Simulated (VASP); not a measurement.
# SrPt5 (P6/mmm) in VASP: a series of runs, part 2 of 2

VASP 6.6.1.

**4. Single point, r2SCAN**

This run uses another cell than the first one, of 18.69 Å³/atom.

Input file POSCAR:

```
SrPt5
1.0
    5.4504179125      0.0000000000      0.0000000000
   -2.7252089563      4.7202003735      0.0000000000
    0.0000000000      0.0000000000      4.3582095966
Sr Pt
1 5
Direct
    0.0000000000      0.0000000000      0.0000000000
    0.5000000000      0.0000000000      0.5000000000
    0.5000000000      0.5000000000      0.5000000000
    0.0000000000      0.5000000000      0.5000000000
    0.3333333333      0.6666666667      0.0000000000
    0.6666666667      0.3333333333      0.0000000000
```

Input file INCAR.step1:

```
  ALGO = Normal
  EDIFF = 1E-4
  ENCUT = 520
  GGA = PE
  ISMEAR = -1
  LASPH = T
  LCHARG = F
  LREAL = F
  LWAVE = T
  NBANDS = 39
  NELM = 80
  PREC = Accurate
  SIGMA = 0.1
```

Input file INCAR.step2:

```
  ALGO = Normal
  EDIFF = 1E-6
  ENCUT = 520
  ISIF = 2
  ISMEAR = -1
  ISTART = 1
  LASPH = T
  LCHARG = T
  LELF = T
  LMIXTAU = T
  LREAL = F
  LVHAR = T
  LWAVE = F
  METAGGA = R2SCAN
  NBANDS = 39
  NELM = 80
  PREC = Accurate
  SIGMA = 0.1
```

Input file KPOINTS:

```
k-points
0
Gamma
  7 7 7
```

Potentials or basis: VASP PAW PBE potentials, release 64 (Sr_sv, Pt).

The run is started by

```bash
$ cat potpaw_PBE.64/Sr_sv/POTCAR potpaw_PBE.64/Pt/POTCAR > POTCAR
$ cp INCAR.step1 INCAR
$ mpirun -np 1 vasp_std > vasp.out
$ cp INCAR.step2 INCAR
$ mpirun -np 1 vasp_std > vasp.out
```

OUTCAR:

```text
EDIFF = 1E-6
   ENCUT = 520
   ISIF = 2
   ISMEAR = -1
   ISTART = 1
   LASPH = T
   LREAL = F
   METAGGA = R2SCAN
   NELM = 80
   PREC = Accurate

 ion  position               nearest neighbor table
   1  0.000  0.000  0.000-   5 3.15   6 3.15   6 3.15   5 3.15   6 3.15   5 3.15   2 3.49   2 3.49
                             2 3.49   2 3.49   3 3.49   3 3.49   3 3.49   3 3.49   4 3.49   4 3.49
   2  0.500  0.000  0.500-   5 2.69   6 2.69   5 2.69   6 2.69   4 2.73   4 2.73   3 2.73   3 2.73
                             1 3.49   1 3.49   1 3.49   1 3.49
   3  0.500  0.500  0.500-   5 2.69   6 2.69   5 2.69   6 2.69   4 2.73   4 2.73   2 2.73   2 2.73
                             1 3.49   1 3.49   1 3.49   1 3.49
   4  0.000  0.500  0.500-   5 2.69   6 2.69   5 2.69   6 2.69   3 2.73   3 2.73   2 2.73   2 2.73
                             1 3.49   1 3.49   1 3.49   1 3.49
   5  0.333  0.667  0.000-   4 2.69   4 2.69   2 2.69   2 2.69   3 2.69   3 2.69   6 3.15   1 3.15
                             6 3.15   1 3.15   1 3.15   6 3.15
   6  0.667  0.333  0.000-   4 2.69   4 2.69   2 2.69   2 2.69   3 2.69   3 2.69   5 3.15   1 3.15
                             5 3.15   1 3.15   1 3.15   5 3.15

  LATTYP: Found a hexagonal cell.
 ALAT       =     5.4504179125
 C/A-ratio  =     0.7996101706

  Lattice vectors:

 A1 = (   5.4504179125,   0.0000000000,   0.0000000000)
 A2 = (  -2.7252089563,   4.7202003735,   0.0000000000)
 A3 = (   0.0000000000,   0.0000000000,   4.3582095966)

Analysis of symmetry for initial positions (statically):
=====================================================================
 Subroutine PRICEL returns:
 Original cell was already a primitive cell.

 Routine SETGRP: Setting up the symmetry group for a
 hexagonal supercell.

 Subroutine GETGRP returns: Found 24 space group operations
 (whereof 24 operations were pure point group operations)
 out of a pool of 24 trial point group operations.

The static configuration has the point symmetry D_6h.

Analysis of symmetry for dynamics (positions and initial velocities):
=====================================================================
 Subroutine PRICEL returns:
 Original cell was already a primitive cell.

[... 137 lines left out ...]
  Fermi-wavevector in a.u.,A,eV,Ry     =   1.329105  2.511643 24.034947  1.766519
  Thomas-Fermi vector in A             =   2.458292
   LORBIT       =      0    0 simple, 1 ext, 2 COOP (PROOUT), +10 PAW based schemes
   METAGGA = R2SCAN    functional components
   LHFCALC =     F    Hartree Fock is set to
   AEXX    =    0.0000 exact exchange contribution
   IVDW    =     0    specifies the selected vdW correction
   LEPSILON=     F    determine dielectric tensor
   LRPA    =     F    only Hartree local field effects (RPA)
 non-spin polarized calculation
  energy-cutoff  :      520.00
  volume of cell :      112.12
 maximum number of plane-waves:      3040
 NGX is ok and might be reduce to    42
   NGX = 21   NGY = 21   NGZ = 17

 number of electron      59.9999994 magnetization

 Free energy of the ion-electron system (eV)
  ---------------------------------------------------
  ext. energy  EPLUGINS =         0.00000000
  ---------------------------------------------------
  free energy    TOTEN  =      -276.27469089 eV

  energy without entropy =     -276.15973662  energy(sigma->0) =     -276.21721376

 E-fermi :   7.7254     XC(G=0): -12.8159

 val. band max:        7.7078703024   @ k =   0.1429   0.0000   0.4286
 cond. band min:       7.7797004391   @ k =   0.1429   0.0000   0.0000
 fundamental gap:      0.0718301367
 Fermi energy:         7.7253925072

 k-point     1 :       0.0000    0.0000    0.0000
  band No.  band energies     occupation
      1     -27.9999      2.00000
      2      -9.4795      2.00000
      3      -9.4795      2.00000
      4      -9.4647      2.00000
      5      -1.6345      2.00000
      6       1.0748      2.00000
[... 997 lines left out ...]
     38      14.2893      0.00000
     39      14.5367      0.00000

 [... further k-points ...]
[... 5 lines left out ...]
  --------------------------------------------------------------------------------------
  -------------------------------------------------------------------------------------
  Total        0.3292721      0.3292721      0.3347458     -0.0000000      0.0000000      0.0000000
  in kB        4.7050811      4.7050811      4.7832973     -0.0000000      0.0000000      0.0000000
  external PRESSURE =       4.7311532 kB  Pullay stress =       0.0000000 kB

 VOLUME and BASIS-vectors are now :
 -----------------------------------------------------------------------------
  energy-cutoff  :      520.00
  volume of cell :      112.12
      direct lattice vectors                 reciprocal lattice vectors
     5.450417912  0.000000000  0.000000000     0.183472170  0.105927707  0.000000000
    -2.725208956  4.720200373  0.000000000     0.000000000  0.211855413  0.000000000
     0.000000000  0.000000000  4.358209597     0.000000000  0.000000000  0.229452021

 POSITION                                       TOTAL-FORCE (eV/Angst)
 -----------------------------------------------------------------------------------
      0.00000      0.00000      0.00000        -0.000000     -0.000000      0.000000
      2.72521      0.00000      2.17910        -0.000000     -0.000000      0.000000
      1.36260      2.36010      2.17910        -0.000000     -0.000000      0.000000
     -1.36260      2.36010      2.17910        -0.000000     -0.000000      0.000000
     -0.00000      3.14680      0.00000        -0.000000     -0.000000     -0.000000
      2.72521      1.57340      0.00000         0.000000      0.000000      0.000000
 -----------------------------------------------------------------------------------
    total drift:                               -0.000000     -0.000000      0.000000

  FREE ENERGIE OF THE ION-ELECTRON SYSTEM (eV)
  ---------------------------------------------------
  free  energy   TOTEN  =      -276.2746908895 eV

  energy  without entropy=     -276.1597366240  energy(sigma->0) =     -276.21721376
```

OSZICAR.step1:

```text
N       E                     dE             d eps       ncg     rms          rms(c)
DAV:   1     0.371032926139E+03    0.37103E+03   -0.30634E+04  2496   0.148E+03
DAV:   2    -0.215090943149E+02   -0.39254E+03   -0.37183E+03  2728   0.320E+02
DAV:   3    -0.378091386993E+02   -0.16300E+02   -0.15844E+02  3293   0.578E+01
DAV:   4    -0.382500170168E+02   -0.44088E+00   -0.43969E+00  3544   0.823E+00
DAV:   5    -0.382560596377E+02   -0.60426E-02   -0.60405E-02  3122   0.947E-01    0.361E+01
DAV:   6    -0.355965354893E+02    0.26595E+01   -0.98976E+00  2851   0.180E+01    0.149E+01
DAV:   7    -0.356070294874E+02   -0.10494E-01   -0.25330E+00  2760   0.117E+01    0.756E+00
DAV:   8    -0.353988625809E+02    0.20817E+00   -0.93493E-01  2688   0.838E+00    0.396E+00
DAV:   9    -0.353777821211E+02    0.21080E-01   -0.61397E-02  2903   0.181E+00    0.452E-01
DAV:  10    -0.353779346025E+02   -0.15248E-03   -0.52896E-03  3206   0.402E-01    0.190E-01
DAV:  11    -0.353780586242E+02   -0.12402E-03   -0.71580E-04  2895   0.205E-01    0.756E-02
DAV:  12    -0.353780556884E+02    0.29358E-05   -0.17930E-04  1799   0.114E-01
   1 F= -.35378056E+02 E0= -.35316803E+02  d E =-.122506E+00
```

Run time: 14 min. Hardware: 1 thread of Oxide Virtual Turin-like, shared host; peak memory 0.27 GiB.

Results:

| Property | Result |
| --- | --- |
| Free energy | -276.2747 eV |
| Pressure | 0.5 GPa |
| Band gap on the k mesh | zero (bands 30 and 31 overlap by 1.08 eV) |

Levels at points of the mesh, in eV from the Fermi level:
```tsv
k point	band 28	band 29	band 30	band 31	band 32	band 33
(0.00, 0.00, 0.00)	0.70	0.78	0.80	0.80	1.69	3.07
```

Caveat: the PAW data sets were made with another functional, which shifts forces and pressure a little; spin-orbit coupling is left out, which moves the levels of the heavy elements.

**5. Single point, r2SCAN**

This run uses another cell than the first one, of 17.57 Å³/atom.

Changes to POSCAR since step 4:

```diff
@@ -2,5 +2,5 @@
 1.0
-    5.4504179125      0.0000000000      0.0000000000
-   -2.7252089563      4.7202003735      0.0000000000
-    0.0000000000      0.0000000000      4.3582095966
+    5.3391536741      0.0000000029      0.0000000000
+   -2.6695768395      4.6238427150      0.0000000000
+    0.0000000000      0.0000000000      4.2692415800
 Sr Pt
```

Input file INCAR.step1:

```
SYSTEM = SrPt5
PREC = Accurate
ENCUT = 520
ISMEAR = -1
SIGMA = 0.1
LREAL = .False.
LASPH = .True.
NELM = 80
NBANDS = 39
GGA = PE
ALGO = Normal
EDIFF = 1E-4
LWAVE = .True.
LCHARG = .False.
```

Input file INCAR.step2:

```
SYSTEM = SrPt5
PREC = Accurate
ENCUT = 520
EDIFF = 1E-6
ISMEAR = -1
SIGMA = 0.1
LREAL = .False.
LASPH = .True.
NELM = 80
ALGO = Normal
ISIF = 2
LWAVE = .False.
LCHARG = .False.
METAGGA = R2SCAN
LMIXTAU = .True.
NBANDS = 39
ISTART = 1
```

Input file KPOINTS:

```
regular mesh
0
Gamma
  7 7 8
  0 0 0
```

Potentials or basis: VASP PAW PBE potentials, release 64 (Sr_sv, Pt).

The run is started by

```bash
$ cat potpaw_PBE.64/Sr_sv/POTCAR potpaw_PBE.64/Pt/POTCAR > POTCAR
$ cp INCAR.step1 INCAR
$ mpirun -np 1 vasp_std > vasp.out
$ cp INCAR.step2 INCAR
$ mpirun -np 1 vasp_std > vasp.out
```

OUTCAR:

```text
SYSTEM = SrPt5
   PREC = Accurate
   ENCUT = 520
   EDIFF = 1E-6
   ISMEAR = -1
   LREAL = .False.
   LASPH = .True.
   NELM = 80
   ISIF = 2
   METAGGA = R2SCAN
   ISTART = 1

 ion  position               nearest neighbor table
   1  0.000  0.000  0.000-   5 3.08   6 3.08   5 3.08   6 3.08   6 3.08   5 3.08   4 3.42   4 3.42
                             4 3.42   4 3.42   2 3.42   2 3.42   2 3.42   2 3.42   3 3.42   3 3.42
   2  0.500  0.000  0.500-   5 2.63   6 2.63   5 2.63   6 2.63   3 2.67   3 2.67   4 2.67   4 2.67
                             1 3.42   1 3.42   1 3.42   1 3.42
[... 1223 lines left out ...]
  -------------------------------------------------------------------------------------
  Total        8.2127227      8.2127227     10.5902339      0.0000000      0.0000000      0.0000000
  in kB      124.8451107    124.8451107    160.9866756      0.0000000      0.0000000      0.0000000
  external PRESSURE =     136.8922990 kB  Pullay stress =       0.0000000 kB

 VOLUME and BASIS-vectors are now :
 -----------------------------------------------------------------------------
  energy-cutoff  :      520.00
  volume of cell :      105.40
      direct lattice vectors                 reciprocal lattice vectors
     5.339153674  0.000000003  0.000000000     0.187295602  0.108135166  0.000000000
    -2.669576839  4.623842715  0.000000000    -0.000000000  0.216270332  0.000000000
     0.000000000  0.000000000  4.269241580     0.000000000  0.000000000  0.234233641

 POSITION                                       TOTAL-FORCE (eV/Angst)
 -----------------------------------------------------------------------------------
      0.00000      0.00000      0.00000        -0.000000     -0.000000      0.000000
      2.66958      0.00000      2.13462         0.000000     -0.000000      0.000000
      1.33479      2.31192      2.13462        -0.000000     -0.000000      0.000000
     -1.33479      2.31192      2.13462         0.000000     -0.000000      0.000000
     -0.00000      3.08256      0.00000        -0.000000      0.000000     -0.000000
      2.66958      1.54128      0.00000         0.000000      0.000000      0.000000
 -----------------------------------------------------------------------------------
    total drift:                               -0.000000     -0.000000     -0.000000

  FREE ENERGIE OF THE ION-ELECTRON SYSTEM (eV)
  ---------------------------------------------------
  free  energy   TOTEN  =      -275.9790163352 eV

  energy  without entropy=     -275.8560774625  energy(sigma->0) =     -275.91754690
```

OUTCAR.step1:

```text
SYSTEM = SrPt5
   PREC = Accurate
   ENCUT = 520
   ISMEAR = -1
   LREAL = .False.
   LASPH = .True.
[... 1251 lines left out ...]
     -1.33479      2.31192      2.13462        -0.000000     -0.000000      0.000000
     -0.00000      3.08256      0.00000         0.000000     -0.000000     -0.000000
      2.66958      1.54128      0.00000        -0.000000      0.000000      0.000000
 -----------------------------------------------------------------------------------
    total drift:                               -0.000000     -0.000000     -0.000000

  FREE ENERGIE OF THE ION-ELECTRON SYSTEM (eV)
  ---------------------------------------------------
  free  energy   TOTEN  =       -34.9429298110 eV

  energy  without entropy=      -34.8138799423  energy(sigma->0) =      -34.87840488
```

OSZICAR.step1:

```text
N       E                     dE             d eps       ncg     rms          rms(c)
DAV:   1     0.377705839953E+03    0.37771E+03   -0.30953E+04  3120   0.150E+03
DAV:   2    -0.215580144595E+02   -0.39926E+03   -0.37890E+03  3424   0.326E+02
DAV:   3    -0.376159525227E+02   -0.16058E+02   -0.15662E+02  4162   0.589E+01
DAV:   4    -0.379960154114E+02   -0.38006E+00   -0.37921E+00  4302   0.775E+00
DAV:   5    -0.380023266869E+02   -0.63113E-02   -0.63101E-02  3986   0.952E-01    0.418E+01
DAV:   6    -0.351761063715E+02    0.28262E+01   -0.97194E+00  3571   0.182E+01    0.173E+01
DAV:   7    -0.351548235029E+02    0.21283E-01   -0.23099E+00  3429   0.112E+01    0.827E+00
DAV:   8    -0.349660636192E+02    0.18876E+00   -0.88604E-01  3370   0.828E+00    0.418E+00
DAV:   9    -0.349425832293E+02    0.23480E-01   -0.66262E-02  3654   0.200E+00    0.429E-01
DAV:  10    -0.349428290042E+02   -0.24577E-03   -0.42000E-03  3879   0.350E-01    0.191E-01
DAV:  11    -0.349429475035E+02   -0.11850E-03   -0.66829E-04  3701   0.196E-01    0.610E-02
DAV:  12    -0.349429298110E+02    0.17693E-04   -0.15273E-04  2108   0.107E-01
   1 F= -.34942930E+02 E0= -.34878405E+02  d E =-.129050E+00
```

Wall time 13 min (1 thread of Oxide Virtual Turin-like, shared host); peak memory 0.29 GiB.

Results:

- Free energy: -275.9790 eV
- Pressure: 13.7 GPa
- Band gap on the k mesh: zero (bands 30 and 31 overlap by 1.24 eV)

Caveat: the cell stands under pressure; the PAW data sets were made with another functional, which shifts forces and pressure a little; spin-orbit coupling is left out, which moves the levels of the heavy elements.

**6. Single point, r2SCAN**

This run uses another cell than the first one, of 17.94 Å³/atom.

Changes to POSCAR since step 5:

```diff
@@ -2,5 +2,5 @@
 1.0
-    5.3391536741      0.0000000029      0.0000000000
-   -2.6695768395      4.6238427150      0.0000000000
-    0.0000000000      0.0000000000      4.2692415800
+    5.3767545872     -0.0000000029      0.0000000000
+   -2.6883772911      4.6564060639      0.0000000000
+    0.0000000000      0.0000000000      4.2993076500
 Sr Pt
```

Input file INCAR.step1:

```
SYSTEM = SrPt5
PREC     = Accurate       ! precision mode
ENCUT    = 520            ! plane-wave cutoff, eV
ISMEAR   = -1             ! smearing method
SIGMA    = 0.1            ! smearing width, eV
LREAL    = .False.        ! projectors in reciprocal space
LASPH    = .True.         ! aspherical terms in the spheres
NELM     = 100            ! most SCF steps
NBANDS   = 39             ! bands
GGA      = PE             ! functional
ALGO     = Normal         ! electronic algorithm
EDIFF    = 1E-4           ! SCF threshold, eV
LWAVE    = .True.         ! write WAVECAR
LCHARG   = .False.        ! write CHGCAR
```

Input file INCAR.step2:

```
SYSTEM = SrPt5
PREC     = Accurate       ! precision mode
ENCUT    = 520            ! plane-wave cutoff, eV
EDIFF    = 1E-6           ! SCF threshold, eV
ISMEAR   = -1             ! smearing method
SIGMA    = 0.1            ! smearing width, eV
LREAL    = .False.        ! projectors in reciprocal space
LASPH    = .True.         ! aspherical terms in the spheres
NELM     = 100            ! most SCF steps
ALGO     = Normal         ! electronic algorithm
ISIF     = 2              ! what is computed and relaxed
LWAVE    = .False.        ! write WAVECAR
LCHARG   = .False.        ! write CHGCAR
METAGGA  = R2SCAN         ! meta-GGA
LMIXTAU  = .True.       
NBANDS   = 39             ! bands
ISTART   = 1
```

Input file KPOINTS:

```
Automatic mesh
0
Gamma
  7 7 8
  0 0 0
```

Potentials or basis: VASP PAW PBE potentials, release 64 (Sr_sv, Pt).

The run is started by

```bash
$ cat potpaw_PBE.64/Sr_sv/POTCAR potpaw_PBE.64/Pt/POTCAR > POTCAR
$ cp INCAR.step1 INCAR
$ mpirun -np 1 vasp_std > vasp.out
$ cp INCAR.step2 INCAR
$ mpirun -np 1 vasp_std > vasp.out
```

Wall time 9.1 min (1 thread of Oxide Virtual Turin-like, shared host); peak memory 0.28 GiB.

The run converged. Its results:

```
Free energy            : -276.1362 eV
Pressure               : 8.7 GPa
Band gap on the k mesh : zero (bands 30 and 31 overlap by 1.20 eV)
```

Stress tensor (GPa, compression positive):
```
 7.95  0.00  0.00
 0.00  7.95  0.00
 0.00  0.00 10.34
```

Levels at points of the mesh, in eV from the Fermi level:
```tsv
k point	band 28	band 29	band 30	band 31	band 32	band 33
(0.00, 0.00, 0.00)	0.77	0.84	0.88	0.88	1.67	3.13
(0.00, 0.00, 0.50)	-0.57	0.77	0.77	0.77	0.79	1.38
```

Caveat: the cell stands under pressure; the PAW data sets were made with another functional, which shifts forces and pressure a little; spin-orbit coupling is left out, which moves the levels of the heavy elements.

**7. Overview**

```csv
cell,k mesh,gap on the mesh (eV),pressure (GPa)
"a = 5.522, b = 5.522, c = 4.416 Å, angles 90.0, 90.0, 120.0°, 6 atoms",7 × 7 × 8,none,-5.8
"a = 5.557, b = 5.557, c = 4.444 Å, angles 90.0, 90.0, 120.0°, 6 atoms",7 × 7 × 8,none,-8.5
"a = 5.450, b = 5.450, c = 4.358 Å, angles 90.0, 90.0, 120.0°, 6 atoms",7 × 7 × 7,none,0.5
"a = 5.339, b = 5.339, c = 4.269 Å, angles 90.0, 90.0, 120.0°, 6 atoms",7 × 7 × 8,none,13.7
"a = 5.377, b = 5.377, c = 4.299 Å, angles 90.0, 90.0, 120.0°, 6 atoms",7 × 7 × 8,none,8.7
```

Alike in all rows: task single point; level r2SCAN; potentials or basis VASP PAW PBE potentials, release 64 (Sr_sv, Pt); no spin polarisation; cutoff (eV) 520; smearing fermi-dirac 0.1 eV.

Caveats: the PAW data sets were made with another functional, which shifts forces and pressure a little; spin-orbit coupling is left out, which moves the levels of the heavy elements; the cell stands under tension (at least some runs); the cell stands under pressure (at least some runs).

Total energies depend on the potentials used, so only differences within one code and one set of settings carry meaning.

The gap in the log of VASP goes by the Fermi energy; the results here count the filled bands.